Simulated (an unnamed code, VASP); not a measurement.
# Cross-check of BP between VASP and the unnamed code

Aim: how closely do two programs agree when they are given the same cell, functional and k mesh? The cell is taken from a series of runs on this material, whose earlier steps may have relaxed, scaled, displaced or heated it; both programs get it as it stands.

Calculated with the unnamed code; plane waves, with VASP 6.6.1 beside it; PBE.

### Step 1. Set-up

Symmetry: Imm2, No. 44, orthorhombic system. The conventional cell has a = 3.087 Å, b = 3.218 Å, c = 4.587 Å, α = 90.00°, β = 90.00°, γ = 90.00°. Nearest to B lie 4 P at 1.93 to 1.97 Å. Nearest to P lie 4 B at 1.93 to 1.97 Å. Farther neighbours are not listed.

As a file:

```cif
data_structure
_symmetry_space_group_name_H-M 'Imm2'
_symmetry_Int_Tables_number 44
_cell_length_a 3.0874
_cell_length_b 3.2182
_cell_length_c 4.5866
_cell_angle_alpha 90.000
_cell_angle_beta 90.000
_cell_angle_gamma 90.000
_cell_volume 45.57
loop_
_atom_site_label
_atom_site_type_symbol
_atom_site_symmetry_multiplicity
_atom_site_Wyckoff_symbol
_atom_site_fract_x
_atom_site_fract_y
_atom_site_fract_z
_atom_site_occupancy
B1 B 2 a 0.00000 0.00000 0.00187 1
P1 P 2 b 0.50000 0.00000 0.74813 1
```

### Step 2. The unnamed code: zone-centre phonons, PBE, pair 1

The unnamed code runs on its PAW soft_1 files.

Second derivatives magnify differences that forces hide, and they need a tight electronic threshold.

File input.yaml:

```yaml
crystal:
  lattice:
    - [-0.0462204732, 2.2293617215, 2.2932884815]
    - [2.2293617215, -0.0462204732, 2.2932884815]
    - [2.1831412483, 2.1831412483, 0.0]
  atoms:
    - { symbol: B, position: [0.0018668147, 0.0018668147, -0.0018668147] }
    - { symbol: P, position: [0.7481331853, 0.7481331853, 0.7518668147] }
kpoints:
  mp_grid: { grid: [12, 12, 12] }
hamiltonian:
  xc: pbe
  pseudopotentials: { kind: paw, paw: { folder: soft_1 } }
scf:
  occupations: { method: fixed }
output:
  eigenvalues: true
phonons:
  method: dfpt
```

Command:

```sh
$ dft run input.yaml --threads 4 --pin off --max-ram 10240MiB --backend cpu --events-out ev --progress --plain --runs-dir out
```

Numbers of over 12 decimals in the logs are rounded to 6 here.

Output:

```text
zone centre: on kpoints.mp_grid the ground state, and the responses unless they are solved on pairs of k-points, stand on 476 of the mesh's 1728 k-points, reduced under 2 symmetry operations, with k and −k counted as one. Each operation leaves every solved displacement unchanged or reverses it
Engine: dft, aarch64-unknown-linux-gnu
Pseudopotentials: kind: paw
Pseudopotential: B, paw, valence charge 3, recommended cutoff 420 eV (normal), soft_1/B.paw
Pseudopotential: P, paw, valence charge 5, recommended cutoff 420 eV (normal), soft_1/P.paw
Functional definition: PBE
  parameter kappa = 0.804
  parameter beta = 0.066725
  exchange = pbe_x(kappa = kappa, mu = beta*pi^2/3)
  correlation = pbe_c(beta = beta)
Crystal: 2 atoms, lattice volume = 22.786 Å³
Basis set: ecut = 420 eV, 443 PW (Γ), exchange–correlation on 48×48×48 points (8 copies of the dense FFT grid, shifted against one another)
Bands: 8, of which v1, the nominal top of the filled ones, is band 4 counted from 1 (3 counted from 0)
Symmetry: 4 space group operations
k-points: 476 of 1728 (irreducible under 2 space group operations, time reversal used)
Non-local potential: B, projectors of the file, l = 0: 2, l = 1: 2, l = 2: 1
Non-local potential: P, projectors of the file, l = 0: 2, l = 1: 2, l = 2: 1
PAW form: soft (Blöchl's): semilocal exchange-correlation on the pseudo side does not see the compensation charge
PAW one-centre angular grid: B, 110 points (default); XC on 64 Gauss nodes
PAW one-centre angular grid: P, 110 points (default); XC on 64 Gauss nodes
Initial density: superposition of atomic densities (chi_scale 0.1, normalization cell, long waves kept (reshape's long-wave potential 0.00 eV rms))
Initial wavefunctions: pseudopotential atomic-orbital guess
Functional: x = pbe(κ = 0.804, μ = 0.219515), c = pbe(β = 0.066725)
SCF iter   1: F=—  HF=-913.163467 eV  |F-HF|=—  |Δ(HF+E_count)|=         —  Δρ=9.53e-2  dr2=2.32e0  ethr=3.10e-3  ⟨swp⟩=5.0  Hψ=27557  notcnv=0  defer=916
preconditioner: auto → none  [insulator: Δε(μ)=1.583 eV  Ē_g=13.123 eV  n_scr=0 (ndim 8)  ℏωp=22.0 eV  f_vac=0.000  ε∞_Penn≈3.8]
SCF iter   2: F=—  HF=-912.443173 eV  |F-HF|=—  |Δ(HF+E_count)|=   7.20e-1  Δρ=3.09e-2  dr2=1.63e-1  ethr=3.10e-3  ⟨swp⟩=2.4  Hψ=10630  notcnv=0  defer=869
SCF iter   3: F=—  HF=-912.403835 eV  |F-HF|=—  |Δ(HF+E_count)|=   3.93e-2  Δρ=1.22e-2  dr2=2.16e-2  ethr=2.03e-3  ⟨swp⟩=3.0  Hψ=6630  notcnv=0  defer=938
SCF iter   4: F=—  HF=-912.400462 eV  |F-HF|=—  |Δ(HF+E_count)|=   3.37e-3  Δρ=1.49e-3  dr2=2.39e-4  ethr=2.70e-4  ⟨swp⟩=2.8  Hψ=6065  notcnv=0  defer=949
SCF iter   5: F=—  HF=-912.400528 eV  |F-HF|=—  |Δ(HF+E_count)|=   6.62e-5  Δρ=1.17e-4  dr2=1.72e-6  ethr=2.99e-6  ⟨swp⟩=2.8  Hψ=6385  notcnv=0  defer=952
SCF iter   6: F=—  HF=-912.400530 eV  |F-HF|=—  |Δ(HF+E_count)|=   1.71e-6  Δρ=1.22e-5  dr2=3.05e-8  ethr=2.15e-8  ⟨swp⟩=2.4  Hψ=5696  notcnv=0  defer=909
SCF iter   7: F=—  HF=-912.400529 eV  |F-HF|=—  |Δ(HF+E_count)|=   2.85e-7  Δρ=1.44e-6  dr2=4.34e-10  ethr=3.81e-10  ⟨swp⟩=2.0  Hψ=5620  notcnv=0  defer=836
SCF iter   8: F=-912.400529 eV  HF=-912.400529 eV  |F-HF|=6.82e-12  |Δ(HF+E_count)|=  1.00e-10  Δρ=2.46e-7  dr2=7.34e-12  ethr=1.25e-12  ⟨swp⟩=9.5  Hψ=27973  notcnv=0
SCF 1 converged in 8 iterations: F = -912.400529 eV  dr2 = 7.34e-12
  greatest PAW one-centre occupation: 0.767 electrons in one spin orbital (limit 2), on the P atom at site 1 (counted from 0), in its partial waves of l = 0
DFPT response loops at Γ: preconditioner auto → none (the input reference at scf.mixing.eps_inf says where Resta's filter doesn't serve); β = 0.50; Broyden in place of MSR1
SCF converged after 8 iterations
Free energy (F): -912.400529 eV
Harris-Foulkes:  -912.400529 eV  (|F-HF|=6.82e-12)
Internal energy: -912.400529 eV  (E = F + TS)
E sigma→0 (E₀):  -912.400529 eV
Fermi energy:    9.914926 eV
--- Per-component energies (eV) ---
  E_band       = 24.039601
  E_kinetic    = 121.934253
  E_local      = -59.694384  (includes V_loc(G=0)·N_el)
  E_nonlocal   = 39.991549
  E_hartree    = 16.843520
  E_xc         = -107.252282
  E_vxc        = -101.644641  (∫ρ·V_xc dr)
  E_paw        = -636.327823  (= ΣΔE_a)
  E_vpaw       = -10.234214  (= ΣTr[D̂ρ^β])
  E_aug_tail   = 0.000006  (compensation charges beyond the density's cutoff)
  E_ewald      = -287.895368
  E_smearing   = -0.000000  (= −TS)
  E_closure    = -0.000000  (closes the sum)
  Σ components = -912.400529   (vs F -912.400529, Δ=0.00e0)
--- Band table (eV; the first three rows and the last of 476) ---
  k-point 0: bands = ["-6.0942", "9.3759", "9.4797", "9.9149", "12.6411", "13.0668", "13.3485", "17.4085"]
  k-point 1: bands = ["-5.9618", "8.7495", "9.2592", "9.3688", "12.9715", "13.3840", "13.5590", "17.7877"]
  k-point 2: bands = ["-5.5677", "6.9254", "8.7927", "8.8101", "13.5896", "13.6642", "14.0654", "18.6191"]
  k-point 475: bands = ["-1.3088", "0.7105", "5.2341", "5.9711", "10.7974", "11.8111", "21.7795", "22.0677"]
--- Phonons (Γ-DFPT): 4 representative perturbations + reference, on 476 of 1728 k-points (Σ response iterations 12) ---
  k mesh reduced under 2 symmetry operations, with k and −k counted as one. Each operation leaves every solved displacement unchanged or reverses it
  ASR residual: 7.685e-5 → 0.000e0 eV/Å²; symmetrization residual: 4.146e-7 eV/Å²
  ASR residual per site (eV/Å²): 7.68e-5 1.68e-5
  Γ frequencies (cm⁻¹): 0.00 0.00 0.00 803.99 824.10 843.01
  non-analytic LO–TO correction: not included (Born effective charges unavailable; polar crystals: no LO–TO splitting at Γ)
```

It took 7.7 s on 4 threads of Arm Neoverse V2, shared host; peak memory 0.5 GiB.

Reading the cycles: dr2 is the Hartree energy of the density residual (eV), the measure of convergence; HF is the Harris–Foulkes estimate of the energy, which meets the free energy F at convergence.

### Step 3. VASP: zone-centre phonons, PBE, pair 1

The same cell, functional and mesh now go to VASP, with its own data sets.

Lines of VASP's logs that name or quote its potential files are left out.

File INCAR:

```
SYSTEM = BP
PREC = Accurate
ENCUT = 500
EDIFF = 1E-08
NELM = 120
ISMEAR = 0
SIGMA = 0.01
LREAL = .FALSE.
ALGO = Normal
GGA = PE
NBANDS = 10
LORBIT = 11
LWAVE = .FALSE.
LCHARG = .FALSE.
ISIF = 2
IBRION = 8
LASPH = .TRUE.
GGA_COMPAT = .FALSE.
EFERMI = MIDGAP
KPAR = 2
```

File POSCAR:

```
BP
1.0
   -0.0462204732      2.2293617215      2.2932884815
    2.2293617215     -0.0462204732      2.2932884815
    2.1831412483      2.1831412483      0.0000000000
B P
1 1
Direct
    0.0018668147      0.0018668147      0.9981331853
    0.7481331853      0.7481331853      0.7518668147
```

File KPOINTS:

```
Automatic mesh
0
Gamma
12 12 12
0 0 0
```

PAW data sets: B and P (PBE family, release 64).

Command:

```sh
$ mpirun -np 2 vasp_std
```

Output:

```text
[banner, memory and clock lines left out]
running    2 mpi-ranks, on    1 nodes
 distrk:  each k-point on    1 cores,    2 groups
 distr:  one band on    1 cores,    1 groups

 POSCAR found type information on POSCAR B P
 POSCAR found :  2 types and       2 ions
 LDA part: xc-table for (Slater+PW92), standard interpolation
 POSCAR, INCAR and KPOINTS ok, starting setup
 FFT: planning ... GRIDC
 FFT: planning ... GRID_SOFT
 FFT: planning ... GRID
 WAVECAR not read
 entering main loop
       N       E                     dE             d eps       ncg     rms          rms(c)
DAV:   1     0.915214329508E+01    0.91521E+01   -0.39564E+03  5608   0.703E+02
DAV:   2    -0.131142655609E+02   -0.22266E+02   -0.21323E+02  8012   0.112E+02
DAV:   3    -0.136453021807E+02   -0.53104E+00   -0.52999E+00  6908   0.160E+01
DAV:   4    -0.136473613820E+02   -0.20592E-02   -0.20589E-02  6830   0.112E+00
DAV:   5    -0.136473711407E+02   -0.97587E-05   -0.97585E-05  6704   0.737E-02    0.748E+00
DAV:   6    -0.129900589528E+02    0.65731E+00   -0.15305E+00  6288   0.585E+00    0.403E+00
DAV:   7    -0.128913385621E+02    0.98720E-01   -0.26726E-01  7266   0.277E+00    0.135E+00
DAV:   8    -0.128831849960E+02    0.81536E-02   -0.29598E-02  6424   0.103E+00    0.220E-01
DAV:   9    -0.128834986965E+02   -0.31370E-03   -0.68490E-04  6390   0.193E-01    0.130E-01
DAV:  10    -0.128836841694E+02   -0.18547E-03   -0.28304E-04  6582   0.111E-01    0.287E-02
DAV:  11    -0.128836922964E+02   -0.81270E-05   -0.86800E-06  7224   0.219E-02    0.295E-02
DAV:  12    -0.128836936045E+02   -0.13081E-05   -0.30940E-06  6360   0.107E-02    0.477E-03
DAV:  13    -0.128836936051E+02   -0.61675E-09   -0.12809E-07  7402   0.254E-03    0.293E-03
DAV:  14    -0.128836936778E+02   -0.72713E-07   -0.16400E-08  6004   0.936E-04    0.421E-04
DAV:  15    -0.128836936813E+02   -0.34818E-08   -0.12126E-09  3146   0.251E-04
   1 F= -.12883694E+02 E0= -.12883694E+02  d E =0.000000E+00
 Linear response reoptimize wavefunctions to high precision
DAV:   1    -0.128836936823E+02   -0.10172E-08   -0.21761E-10  3988   0.104E-04
DAV:   2    -0.128836936823E+02    0.40927E-11   -0.76165E-12  2946   0.221E-05
 Linear response DOF=           4
 Linear response progress:
  Degree of freedom:   1/  4
       N       E                     dE             d eps       ncg     rms          rms(c)
RMM:   1    -0.461326243553E-01   -0.46133E-01   -0.80079E-03 43650   0.115E+00
RMM:   2    -0.423388851821E-01    0.37937E-02   -0.11925E-03 27319   0.240E-01    0.147E-01
RMM:   3    -0.423325001764E-01    0.63850E-05   -0.21508E-04 28650   0.871E-02    0.776E-02
RMM:   4    -0.427383957328E-01   -0.40590E-03   -0.20605E-04 27721   0.834E-02    0.973E-03
RMM:   5    -0.427077484323E-01    0.30647E-04   -0.24993E-06 29730   0.119E-02    0.124E-03
RMM:   6    -0.427078197452E-01   -0.71313E-07   -0.50331E-08 29643   0.158E-03    0.534E-04
RMM:   7    -0.427059160580E-01    0.19037E-05    0.18408E-08 30133   0.513E-04    0.126E-04
RMM:   8    -0.427062467878E-01   -0.33073E-06   -0.62279E-10 30573   0.131E-04    0.304E-05
RMM:   9    -0.427061250954E-01    0.12169E-06   -0.68005E-09 31137   0.461E-05    0.599E-06
RMM:  10    -0.427061386684E-01   -0.13573E-07   -0.40623E-09 31298   0.168E-05    0.109E-06
RMM:  11    -0.427061306605E-01    0.80079E-08   -0.40719E-09 28640   0.963E-06    0.306E-07
 first order change of Fermi-energy   0.60335E-04
 force on displaced ion       1 direction 1 : -19.935  -0.946  -0.001
 Linear response progress:
  Degree of freedom:   2/  4
       N       E                     dE             d eps       ncg     rms          rms(c)
RMM:   1    -0.457418801224E-01   -0.45742E-01   -0.16499E-03 13613   0.116E+00
RMM:   2    -0.424388164108E-01    0.33031E-02   -0.11696E-03  8854   0.242E-01    0.151E-01
RMM:   3    -0.424222062406E-01    0.16610E-04   -0.23487E-04  9111   0.910E-02    0.801E-02
RMM:   4    -0.428357868937E-01   -0.41358E-03   -0.22487E-04  8871   0.867E-02    0.101E-02
RMM:   5    -0.428055170815E-01    0.30270E-04   -0.18769E-06  9448   0.119E-02    0.175E-03
RMM:   6    -0.428033953822E-01    0.21217E-05   -0.49654E-08  9440   0.190E-03    0.545E-04
RMM:   7    -0.428018140276E-01    0.15814E-05   -0.21897E-09  9644   0.362E-04    0.224E-04
RMM:   8    -0.428019182967E-01   -0.10427E-06   -0.81146E-10  9616   0.209E-04    0.292E-05
RMM:   9    -0.428018761146E-01    0.42182E-07   -0.10589E-10 10233   0.214E-05    0.952E-06
RMM:  10    -0.428018808648E-01   -0.47502E-08   -0.17741E-09  9756   0.224E-05    0.135E-06
 first order change of Fermi-energy   0.40212E+01
 force on displaced ion       1 direction 3 :   0.000   0.000 -19.947
 Linear response progress:
  Degree of freedom:   3/  4
       N       E                     dE             d eps       ncg     rms          rms(c)
RMM:   1    -0.434835372589E-01   -0.43484E-01    0.45740E-04 41330   0.142E+00
RMM:   2    -0.404817176601E-01    0.30018E-02   -0.77305E-04 26870   0.220E-01    0.147E-01
RMM:   3    -0.405128333248E-01   -0.31116E-04   -0.19765E-05 28673   0.369E-02    0.841E-02
RMM:   4    -0.407873355116E-01   -0.27450E-03   -0.30521E-05 28442   0.385E-02    0.869E-03
RMM:   5    -0.407518676070E-01    0.35468E-04   -0.15042E-06 30069   0.663E-03    0.418E-03
RMM:   6    -0.407448915518E-01    0.69761E-05    0.28883E-08 29940   0.949E-04    0.258E-03
RMM:   7    -0.407432412677E-01    0.16503E-05    0.10124E-08 29470   0.786E-04    0.934E-05
RMM:   8    -0.407425004764E-01    0.74079E-06    0.10990E-08 30688   0.108E-04    0.421E-05
RMM:   9    -0.407424543323E-01    0.46144E-07   -0.14663E-09 30438   0.484E-05    0.181E-05
RMM:  10    -0.407424720546E-01   -0.17722E-07   -0.17159E-09 31630   0.160E-05    0.104E-05
RMM:  11    -0.407424705477E-01    0.15069E-08    0.97905E-09 28146   0.105E-05    0.316E-07
 first order change of Fermi-energy   0.22174E-04
 force on displaced ion       2 direction 1 : -19.936  -0.946   0.000
 Linear response progress:
  Degree of freedom:   4/  4
       N       E                     dE             d eps       ncg     rms          rms(c)
RMM:   1    -0.435896332877E-01   -0.43590E-01    0.59239E-03 12909   0.143E+00
RMM:   2    -0.409977089582E-01    0.25919E-02   -0.87560E-04  8690   0.222E-01    0.154E-01
RMM:   3    -0.410422629461E-01   -0.44554E-04   -0.33752E-05  9213   0.413E-02    0.871E-02
RMM:   4    -0.413387326303E-01   -0.29647E-03   -0.27288E-05  9092   0.395E-02    0.102E-02
RMM:   5    -0.413260216164E-01    0.12711E-04   -0.11468E-06  9555   0.735E-03    0.535E-03
RMM:   6    -0.413105439463E-01    0.15478E-04   -0.54938E-08  9499   0.179E-03    0.234E-03
RMM:   7    -0.413083360360E-01    0.22079E-05    0.22435E-09  9503   0.735E-04    0.646E-04
RMM:   8    -0.413073157744E-01    0.10203E-05    0.27343E-09  9615   0.256E-04    0.787E-05
RMM:   9    -0.413073204073E-01   -0.46329E-08    0.11297E-09  9996   0.432E-05    0.402E-05
 first order change of Fermi-energy  -0.40205E+01
 force on displaced ion       2 direction 3 :   0.000   0.000 -19.944
 Linear response finished
```

Hardware: 2 MPI ranks of Intel Xeon Platinum 8259CL at 2.50GHz (Skylake/Cascade Lake), shared host.

From OUTCAR (step 3):

```text
ion  position               nearest neighbor table
   1  0.002  0.002  0.998-   2 1.93   2 1.93   2 1.97   2 1.97
   2  0.748  0.748  0.752-   1 1.93   1 1.93   1 1.97   1 1.97

  LATTYP: Found a body centered orthorhombic cell.
 ALAT       =     3.0874279619
 B/A-ratio  =     1.0423430900
 C/A-ratio  =     1.4855656616

 Subroutine GETGRP returns: Found  4 space group operations
 (whereof  4 operations were pure point group operations)

The static configuration has the point symmetry C_2v.

 Found    280 irreducible k-points:

   k-points           NKPTS =    280   k-points in BZ     NKDIM =    280   number of bands    NBANDS=     10

   dimension x,y,z NGX =    24 NGY =   24 NGZ =   24
   dimension x,y,z NGXF=    48 NGYF=   48 NGZF=   48

   ENCUT  =  500.0 eV  36.75 Ry    6.06 a.u.   5.83  5.83  5.63*2*pi/ulx,y,z

   NELECT =       8.0000    total number of electrons

 k-points in reciprocal lattice and weights: Automatic mesh
   0.00000000  0.00000000  0.00000000       0.001
   0.08333333  0.00000000  0.00000000       0.002
   0.16666667  0.00000000  0.00000000       0.002
   0.25000000  0.00000000  0.00000000       0.002
   0.33333333  0.00000000  0.00000000       0.002
   0.41666667  0.00000000  0.00000000       0.002
   0.50000000  0.00000000  0.00000000       0.001
   0.08333333  0.08333333  0.00000000       0.001
   0.16666667  0.08333333  0.00000000       0.002
[...]
0.25000000  0.25000000  0.50000000       0.001
  -0.25000000  0.25000000  0.50000000       0.001

 average (electrostatic) potential at core
       1 -24.4364       2 -80.9916

  Total        1.1600511      1.1600511     -0.0336052      1.1947228      0.0000000      0.0000000
  in kB       81.5689110     81.5689110     -2.3629457     84.0068489      0.0000000      0.0000000
  external PRESSURE =      53.5916254 kB  Pullay stress =       0.0000000 kB

  energy-cutoff  :      500.00
  volume of cell :       22.79
      direct lattice vectors                 reciprocal lattice vectors
    -0.046220473  2.229361722  2.293288481    -0.219723990  0.219723990  0.218027520
     2.229361722 -0.046220473  2.293288481     0.219723990 -0.219723990  0.218027520
     2.183141248  2.183141248  0.000000000     0.229027783  0.229027783 -0.218027520

 POSITION                                       TOTAL-FORCE (eV/Angst)
 -----------------------------------------------------------------------------------
      2.18314      2.18314      0.00856         0.000000      0.000000     -0.001924
      3.27471      3.27471      3.43137         0.000000      0.000000      0.001924
 -----------------------------------------------------------------------------------
    total drift:                                0.000000      0.000000     -0.000102

 Eigenvectors and eigenvalues of the dynamical matrix
 ----------------------------------------------------

   1 f  =   25.235087 THz   158.556726 2PiTHz  841.751887 cm-1   104.363886 meV
             X         Y         Z           dx          dy          dz
      2.183141  2.183141  0.008562     0.608794    0.608794    0.000000
      3.274712  3.274712  3.431370    -0.359681   -0.359681    0.000000

   2 f  =   24.663716 THz   154.966701 2PiTHz  822.693028 cm-1   102.000890 meV
             X         Y         Z           dx          dy          dz
      2.183141  2.183141  0.008562     0.000000    0.000000    0.860989
      3.274712  3.274712  3.431370     0.000000    0.000000   -0.508624

   3 f  =   24.064659 THz   151.202715 2PiTHz  802.710636 cm-1    99.523390 meV
             X         Y         Z           dx          dy          dz
      2.183141  2.183141  0.008562     0.608795   -0.608795    0.000000
      3.274712  3.274712  3.431370    -0.359678    0.359678    0.000000

   4 f/i=    0.000209 THz     0.001316 2PiTHz    0.006987 cm-1     0.000866 meV
             X         Y         Z           dx          dy          dz
      2.183141  2.183141  0.008562    -0.359678    0.359678    0.000000
      3.274712  3.274712  3.431370    -0.608795    0.608795    0.000000

   5 f/i=    0.000327 THz     0.002056 2PiTHz    0.010915 cm-1     0.001353 meV
             X         Y         Z           dx          dy          dz
      2.183141  2.183141  0.008562     0.359681    0.359681    0.000000
      3.274712  3.274712  3.431370     0.608794    0.608794    0.000000

   6 f/i=    0.000866 THz     0.005443 2PiTHz    0.028896 cm-1     0.003583 meV
             X         Y         Z           dx          dy          dz
      2.183141  2.183141  0.008562     0.000000    0.000000   -0.508624
      3.274712  3.274712  3.431370     0.000000    0.000000   -0.860989

 ELASTIC MODULI CONTR FROM IONIC RELAXATION (kBar)
 Direction    XX          YY          ZZ          XY          YZ          ZX
 --------------------------------------------------------------------------------
 XX          -3.8211     -3.8211     -6.6792    -29.2287      0.0000      0.0000
 YY          -3.8211     -3.8211     -6.6792    -29.2287      0.0000      0.0000
 ZZ          -6.6792     -6.6792    -11.6753    -51.0918      0.0000      0.0000
 XY         -29.2287    -29.2287    -51.0918   -223.5817      0.0000      0.0000
 YZ           0.0000      0.0000      0.0000      0.0000   -240.8094    -79.6978
 ZX           0.0000      0.0000      0.0000      0.0000    -79.6978   -238.5247
 --------------------------------------------------------------------------------
```

Energies printed during the response cycles are not total energies of the cell.

### Step 4. Side by side

Known differences besides the potentials themselves: fixed occupations in the unnamed code, narrow Gaussian smearing in VASP; the cutoff is 420 eV in the unnamed code and 500 eV in VASP. Total energies have different zeros and are not compared.

The two programs side by side:

| quantity | unnamed code | VASP | difference |
| --- | --- | --- | --- |
| optical mode 1 (cm⁻¹) | 804.0 | 802.7 | +0.16 % |
| optical mode 2 (cm⁻¹) | 824.1 | 822.7 | +0.17 % |
| optical mode 3 (cm⁻¹) | 843.0 | 841.8 | +0.15 % |

Modes are paired by rising frequency, not by their patterns, so a pair may set unlike modes beside each other; they are those without the splitting of longitudinal modes.

[end of part 1 of 2]

[Lines on the potential files, build, host, timing and source positions are cut from VASP's logs without a mark.]

[Logs are printed without paths, hosts, clocks, repeated set-up lines and the standing remarks that a program may print on its own settings, such as how far it seeks lower states.]

[Hosts, paths, dates, database ids (printed as entryN), source tags and the programs' standing remarks are cut or masked in the printed files.]

[VASP runs that did not converge can be left out without a line of their own.]
